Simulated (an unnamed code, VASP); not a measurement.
## Ga36N37 (start site: N_i (6-fold void)) in two plane-wave programs

Aim: how closely do two programs agree when they are given the same cell, functional and k mesh? The structure shown is the end of the unnamed-code relaxation below.

Program: the unnamed code. Level of theory: plane waves, with VASP 6.6.1 beside it; r2SCAN. Results are calculated unless marked as measured.

## (1) Set-up

The cell holds 73 atoms: 36 Ga and 37 N. Cell: a = 9.550 Å, b = 9.550 Å, c = 10.368 Å, α = 90.0°, β = 90.0°, γ = 120.0°. It derives from GaN (GaN (P6_3mc)). Nearest the centre at fractional (0.667, 0.667, 0.094): N73 at 1.41 Å, Ga32 at 2.03 Å, N66 at 2.11 Å, N70 at 2.12 Å, Ga36 at 2.13 Å, Ga20 at 2.32 Å, N71 at 2.45 Å, N54 at 2.45 Å. The cell carries charge +1.

As a file:

```xyz
73
Lattice="9.5498 0.0000 0.0000 -4.7749 8.2704 0.0000 0.0000 0.0000 10.3677" Properties=species:S:1:pos:R:3 pbc="T T T"
Ga    1.6177    0.8987    2.5857
Ga    0.0199    1.8103    5.1926
Ga    1.6045    0.9158    7.7793
Ga    0.0041    1.8499   10.3333
Ga   -0.1448    3.5445    2.6586
Ga   -1.5878    4.6043    5.1884
Ga   -0.0187    3.6675    7.6978
Ga   -1.6071    4.6107   10.3353
Ga   -1.5625    6.4228    2.5762
Ga   -3.1614    7.3523    5.1736
Ga   -1.5789    6.4445    7.7576
Ga   -3.1771    7.3620   10.3564
Ga    4.8012    0.9198    2.5694
Ga    3.2101    1.7934    5.2213
Ga    4.7909    0.9312    7.7725
Ga    3.1680    1.8802   10.3474
Ga    3.4107    3.5459    2.7826
Ga    1.6190    4.5736    5.1544
Ga    3.2079    3.6792    7.7129
Ga    1.5103    4.7093    9.9548
Ga    1.6573    6.6902    2.6218
Ga    0.0030    7.3544    5.1548
Ga    1.6077    6.5009    7.6522
Ga    0.0017    7.3886   10.3110
Ga    7.9777    0.9460    2.5815
Ga    6.3831    1.8430    5.1780
Ga    7.9671    0.9318    7.7604
Ga    6.3673    1.8611   10.3493
Ga    6.3959    3.6824    2.5823
Ga    4.8384    4.6145    5.2241
Ga    6.3752    3.6836    7.7887
Ga    4.7280    4.6116    0.0032
Ga    4.8072    6.4277    2.5796
Ga    3.2318    7.3616    5.1633
Ga    4.7944    6.4471    7.7772
Ga    3.1873    7.3807   10.3204
N     1.6151    0.9188    4.5337
N     0.0198    1.7905    1.9202
N     1.5938    0.9310    9.7283
N     0.0178    1.8268    7.1254
N    -0.0046    3.6552    4.5794
N    -1.5617    4.5903    1.9259
N    -0.0495    3.6733    9.6558
N    -1.5986    4.6095    7.1243
N    -1.5729    6.4287    4.5192
N    -3.1486    7.3384    1.9398
N    -1.5846    6.4494    9.7123
N    -3.1686    7.3577    7.1251
N     4.8000    0.9145    4.5176
N     3.2094    1.8245    1.9457
N     4.7628    0.9628    9.7223
N     3.1931    1.8275    7.1500
N     3.2645    3.6462    4.6732
N     1.6272    4.2073    2.3412
N     3.1518    3.7070    9.6739
N     1.5956    4.6147    7.1134
N     1.6227    6.4270    4.5130
N     0.0288    7.3479    1.9122
N     1.5910    6.5722    9.5694
N    -0.0082    7.3784    7.0859
N     7.9724    0.9239    4.5253
N     6.3871    1.8452    1.9393
N     7.9590    0.9499    9.7075
N     6.3771    1.8507    7.1265
N     6.3930    3.6768    4.5314
N     4.7999    4.5822    1.9670
N     6.3397    3.7009    9.7368
N     4.8038    4.6156    7.1533
N     4.8029    6.4295    4.5267
N     3.2497    7.4130    1.9218
N     4.7741    6.4483    9.7299
N     3.2257    7.3761    7.0915
N     1.9461    4.9891    1.4030
```

## (2) the unnamed code: relaxation, r2SCAN

The unnamed code runs on its PAW soft_1 files.

This run makes the geometry at which the two programs are then compared.

The input, input.yaml:

```yaml
crystal:
  lattice:
    - [3.18327261, 0.0, 0.0]
    - [-1.5916363, 2.75679494, 0.0]
    - [0.0, 0.0, 5.18383173]
  atoms:
    - { symbol: Ga, position: [0.66666667, 0.33333333, 0.49910624] }
    - { symbol: Ga, position: [0.33333333, 0.66666667, 0.99910624] }
    - { symbol: "N", position: [0.66666667, 0.33333333, 0.87589376] }
    - { symbol: "N", position: [0.33333333, 0.66666667, 0.37589376] }
  supercell: [3, 3, 2]
  defects:
    - { interstitial: { symbol: "N", position: [0.666667, 0.666667, 0.09375] } }
total_charge: 1
basis:
  ecutwfc: 500
  xc_grid: 2
hamiltonian:
  xc: r2scan
  pseudopotentials: { kind: paw, paw: { folder: soft_1 } }
kpoints:
  mp_grid: { grid: [1, 1, 1], shift: [0.25, 0.25, 0.25] }
scf:
  occupations: { method: fixed }
  max_iter: 60
output:
  forces: true
  charged_corrections: { epsilon: [5.83, 5.83, 6.02], static_epsilon: [10.1, 10.1, 11.19] }
relax:
  f_tol: 0.02
  max_steps: 80
  random_displacement: { amplitude: 0.05, seed: 3867 }
checkpoint:
  write: "../qp1.relax.run"
  compress: false
  write_wavefunctions: true
  write_every: 100000
```

Run with:

```sh
$ dft run input.yaml --threads 32 --pin off --max-ram 56524MiB --backend cuda --events-out ev --progress --plain --runs-dir out --max-vram 78GiB
```

Output:

```text
Engine: dft, aarch64-unknown-linux-gnu
[...]
Pseudopotential: Ga, paw, valence charge 13, recommended cutoff 500 eV (meta_gga), soft_1/Ga.paw
Pseudopotential: N, paw, valence charge 5, recommended cutoff 500 eV (meta_gga), soft_1/N.paw
Functional definition: r2SCAN
[...]
Crystal: 73 atoms, lattice volume = 818.845 Å³
Basis set: ecut = 500 eV, 20899 PW (Γ), exchange–correlation on 144×144×160 points (8 copies of the dense FFT grid, shifted against one another)
Bands: 399, of which v1, the nominal top of the filled ones, is band 326 counted from 1 (325 counted from 0)
[...]
k-points: 1
[...]
Functional: x = r2scan, c = r2scan; τ floored in thin density (d = 2e-4 eV/Å³)
[...]
relax step   1: F+E_penalty+E_count = -150735.81298808 eV  Δ(F+E_penalty+E_count) = +0.000e0 eV  max|allowed force component| = 1.872e0 eV/Å  Δτ_max = 0.0000 Å  (13 SCF iters, dr2 threshold 1.00e-5 eV [...]
[...]
relax step   9: F+E_penalty+E_count = -150739.98869047 eV  Δ(F+E_penalty+E_count) = -2.731e-1 eV  max|allowed force component| = 2.228e0 eV/Å  Δτ_max = 0.1986 Å  (6 SCF iters, dr2 threshold 1.00e-4 eV [...]
[...]
relax step  12: F+E_penalty+E_count = -150741.75989222 eV  Δ(F+E_penalty+E_count) = -4.455e-1 eV  max|allowed force component| = 6.039e-1 eV/Å  Δτ_max = 0.2000 Å  (7 SCF iters, dr2 threshold 1.00e-4 e [...]
[...]
relax step  18: F+E_penalty+E_count = -150741.87165012 eV  Δ(F+E_penalty+E_count) = +1.291e-3 eV  max|allowed force component| = 7.508e-2 eV/Å  Δτ_max = 0.0150 Å  (7 SCF iters, rejected (line search))
[...]
SCF 20 converged in 6 iterations: F = -150741.873413 eV  dr2 = 2.93e-8
[...]
SCF converged after 2 iterations
[...]
```

The job ended after 19 s (1 × NVIDIA GB200 (shared by up to 2 runs) with 32 threads of Arm Neoverse V2, shared host; peak memory 1.8 GiB).

## (3) VASP: single point, r2SCAN

The same cell, functional and mesh now go to VASP, with its own data sets.

Lines of VASP's logs that name or quote its potential files are left out.

The input, INCAR:

```
SYSTEM = Ga36N37
PREC = Accurate
ENCUT = 580
EDIFF = 1E-06
NELM = 120
ISMEAR = 0
SIGMA = 0.01
LREAL = Auto
ALGO = Normal
METAGGA = R2SCAN
LASPH = .TRUE.
NELECT = 652
NBANDS = 384
LORBIT = 11
LWAVE = .FALSE.
LCHARG = .FALSE.
ISIF = 2
ISYM = 0
GGA_COMPAT = .FALSE.
EFERMI = MIDGAP
LMIXTAU = .TRUE.
NCORE = 2
```

The input, POSCAR:

```
Ga36N37
1.0
    9.5498178171     -0.0000000087      0.0000000000
   -4.7749089011      8.2703848355      0.0000000000
    0.0000000000      0.0000000000     10.3676634600
Ga N
36 37
Direct
    0.2237300000      0.1086600000      0.2494000000
    0.1115300000      0.2188900000      0.5008500000
    0.2233800000      0.1107300000      0.7503400000
    0.1122700000      0.2236800000      0.9966900000
    0.1991300000      0.4285800000      0.2564300000
    0.1120900000      0.5567200000      0.5004400000
    0.2197700000      0.4434500000      0.7424800000
    0.1104600000      0.5574900000      0.9968800000
    0.2246800000      0.7766000000      0.2484800000
    0.1134500000      0.8889900000      0.4990100000
    0.2242800000      0.7792300000      0.7482500000
    0.1124000000      0.8901700000      0.9989100000
    0.5583600000      0.1112200000      0.2478300000
    0.4445600000      0.2168400000      0.5036100000
    0.5579700000      0.1126000000      0.7496900000
    0.4454000000      0.2273400000      0.9980500000
    0.5715200000      0.4287500000      0.2683900000
    0.4460400000      0.5530100000      0.4971600000
    0.5583400000      0.4448600000      0.7439400000
    0.4428600000      0.5694200000      0.9601800000
    0.5780100000      0.8089400000      0.2528800000
    0.4449400000      0.8892500000      0.4972000000
    0.5613700000      0.7860400000      0.7380800000
    0.4468700000      0.8933800000      0.9945300000
    0.8925700000      0.1143800000      0.2490000000
    0.7798200000      0.2228400000      0.4994400000
    0.8906000000      0.1126700000      0.7485200000
    0.7792600000      0.2250300000      0.9982300000
    0.8923700000      0.4452500000      0.2490700000
    0.7856300000      0.5579600000      0.5038800000
    0.8902700000      0.4454000000      0.7512500000
    0.7738900000      0.5576000000      0.0003100000
    0.8919800000      0.7771900000      0.2488100000
    0.7834700000      0.8901100000      0.4980200000
    0.8918100000      0.7795400000      0.7501400000
    0.7799700000      0.8924200000      0.9954400000
    0.2246700000      0.1111000000      0.4372900000
    0.1103200000      0.2165000000      0.1852100000
    0.2231800000      0.1125700000      0.9383300000
    0.1123100000      0.2208900000      0.6872700000
    0.2205000000      0.4419600000      0.4417000000
    0.1139800000      0.5550300000      0.1857600000
    0.2168900000      0.4441500000      0.9313400000
    0.1112800000      0.5573500000      0.6871700000
    0.2239500000      0.7773100000      0.4358900000
    0.1139500000      0.8873100000      0.1871000000
    0.2239800000      0.7798200000      0.9367900000
    0.1130300000      0.8896500000      0.6872400000
    0.5579200000      0.1105800000      0.4357400000
    0.4463700000      0.2206100000      0.1876700000
    0.5569400000      0.1164200000      0.9377500000
    0.4448500000      0.2209700000      0.6896400000
    0.5622800000      0.4408800000      0.4507500000
    0.4247500000      0.5087200000      0.2258200000
    0.5541500000      0.4482200000      0.9330800000
    0.4460700000      0.5579800000      0.6861100000
    0.5584700000      0.7771100000      0.4353000000
    0.4472500000      0.8884600000      0.1844400000
    0.5639300000      0.7946700000      0.9230000000
    0.4452200000      0.8921500000      0.6834600000
    0.8906800000      0.1117100000      0.4364800000
    0.7803700000      0.2231100000      0.1870500000
    0.8908400000      0.1148500000      0.9363200000
    0.7796600000      0.2237800000      0.6873800000
    0.8917200000      0.4445700000      0.4370700000
    0.7796400000      0.5540500000      0.1897200000
    0.8876000000      0.4474900000      0.9391500000
    0.7820700000      0.5580900000      0.6899600000
    0.8916400000      0.7774100000      0.4366200000
    0.7884500000      0.8963300000      0.1853600000
    0.8897600000      0.7796800000      0.9384900000
    0.7837100000      0.8918700000      0.6840000000
    0.5054100000      0.6032500000      0.1353200000
```

The input, KPOINTS:

```
Points of the shifted mesh
1
Reciprocal
 0.2500000000  0.2500000000  0.2500000000 1
```

The projector-augmented-wave data sets are Ga_d and N (PBE family, release 64).

Run with:

```sh
$ mpirun -np 8 vasp_std
```

Output:

```text
[banner, memory and clock lines left out]
running    8 mpi-ranks, on    1 nodes
[...]
|                                                                             |
|               ----> ADVICE to this user running VASP <----                  |
|                                                                             |
|     You enforced a specific xc type in the INCAR file but a different       |
|     [... a line on the potential file left out ...]
|     I HOPE YOU KNOW WHAT YOU ARE DOING!                                     |
|                                                                             |

 LDA part: xc-table for (None), standard interpolation
 POSCAR, INCAR and KPOINTS ok, starting setup
[...]
entering main loop
       N       E                     dE             d eps       ncg     rms          rms(c)
DAV:   1     0.132741479979E+05    0.13274E+05   -0.24430E+05   768   0.349E+03
DAV:   2     0.263910730540E+04   -0.10635E+05   -0.10128E+05   768   0.101E+03
DAV:   3    -0.447916460236E+03   -0.30870E+04   -0.28944E+04   904   0.352E+02
DAV:   4    -0.911925794574E+03   -0.46401E+03   -0.45143E+03   800   0.135E+02
DAV:   5    -0.976912423720E+03   -0.64987E+02   -0.64173E+02  1304   0.488E+01BRMIX: very serious problems
 the old and the new charge density differ
 old charge density:   653.00000 new  652.00000
    0.433E+01
DAV:   6    -0.856099587974E+03    0.12081E+03   -0.22355E+02  1240   0.572E+01    0.144E+01
DAV:   7    -0.803313693916E+03    0.52786E+02   -0.53474E+01   888   0.165E+01    0.101E+01
DAV:   8    -0.840369542729E+03   -0.37056E+02   -0.24031E+01   880   0.353E+01    0.494E+00
DAV:   9    -0.802374327753E+03    0.37995E+02   -0.10433E+01   848   0.131E+01    0.419E+00
[...]
DAV:  27    -0.800523119222E+03    0.25825E-05   -0.89516E-07   456   0.362E-03    0.836E-04
DAV:  28    -0.800523120382E+03   -0.11595E-05   -0.39814E-07   456   0.304E-03    0.670E-04
DAV:  29    -0.800523121264E+03   -0.88265E-06   -0.63531E-08   456   0.119E-03
   1 F= -.80052312E+03 E0= -.80052312E+03  d E =-.147625E-74
```

From OUTCAR (step 3):

```text
  FREE ENERGIE OF THE ION-ELECTRON SYSTEM (eV)
  ---------------------------------------------------
  free  energy   TOTEN  =      -800.5231212644 eV

  energy  without entropy=     -800.5231212644  energy(sigma->0) =     -800.52312126

[... 1 further part left out ...]
```

The cell is charged against a uniform background.

The run ends at a pressure of 1.87 GPa, with forces up to 0.28 eV/Å.

## (4) Differences

Known differences besides the potentials themselves: VASP keeps PBE cores, the unnamed code makes them for the functional; fixed occupations in the unnamed code, narrow Gaussian smearing in VASP; the cutoff is 500 eV in the unnamed code and 580 eV in VASP (PREC = Accurate, projectors in real space). Total energies have different zeros and are not compared.

Compared:

```csv
quantity,unnamed code,VASP,difference
gap on the k mesh (eV),0.261,0.259,+0.002
```

Forces on 7 of the 73 atoms, those with the largest forces and the largest differences (eV/Å; atoms numbered as in POSCAR):

```csv
atom,"unnamed code x, y, z","VASP x, y, z"
Ga20,"0.002, 0.009, -0.004","0.004, 0.003, -0.042"
Ga21,"-0.004, -0.003, -0.003","-0.008, -0.018, -0.016"
N53,"0.000, 0.000, 0.003","-0.005, 0.005, 0.025"
N54,"0.003, 0.000, 0.011","-0.071, -0.158, 0.213"
N58,"0.000, 0.001, 0.000","-0.024, -0.002, -0.010"
N70,"0.000, -0.003, -0.001","0.029, -0.005, -0.017"
N73,"0.005, 0.000, -0.009","0.082, 0.194, -0.188"
```

The forces differ by 27 meV/Å r.m.s., where the r.m.s. force is 0.002 eV/Å in the unnamed code and 0.028 eV/Å in VASP: the atoms lie near their places of rest in the unnamed code, so a percentage would say little (all taken over all components). A gap on the mesh is an upper bound, since the band edges may lie between its points. The cell carries a charge of +1 e against a uniform background, so its pressure also hangs on how the neutralising background is counted, and in a defect's cell a gap may be the spacing between its levels.

## (5) Outcome

```yaml
r_m_s_force_difference_single_point_r2scan: 27 meV/Å
```

**Reading.** The r.m.s. force difference is 27 meV/Å (single point, r2SCAN), beyond the 12 meV/Å picked in this series as the mark of a large difference. What causes the difference of the single point, r2SCAN pair stays open here. How closely two codes agree says nothing of how well the functional describes the real material.

[Lines on the potential files, build, host, timing and source positions are cut from VASP's logs without a mark.]

[Logs are printed without paths, hosts, clocks, repeated set-up lines and the standing remarks that a program may print on its own settings, such as how far it seeks lower states.]

[Hosts, paths, dates, database ids (printed as entryN), source tags and the programs' standing remarks are cut or masked in the printed files.]

[VASP runs that did not converge can be left out without a line of their own.]
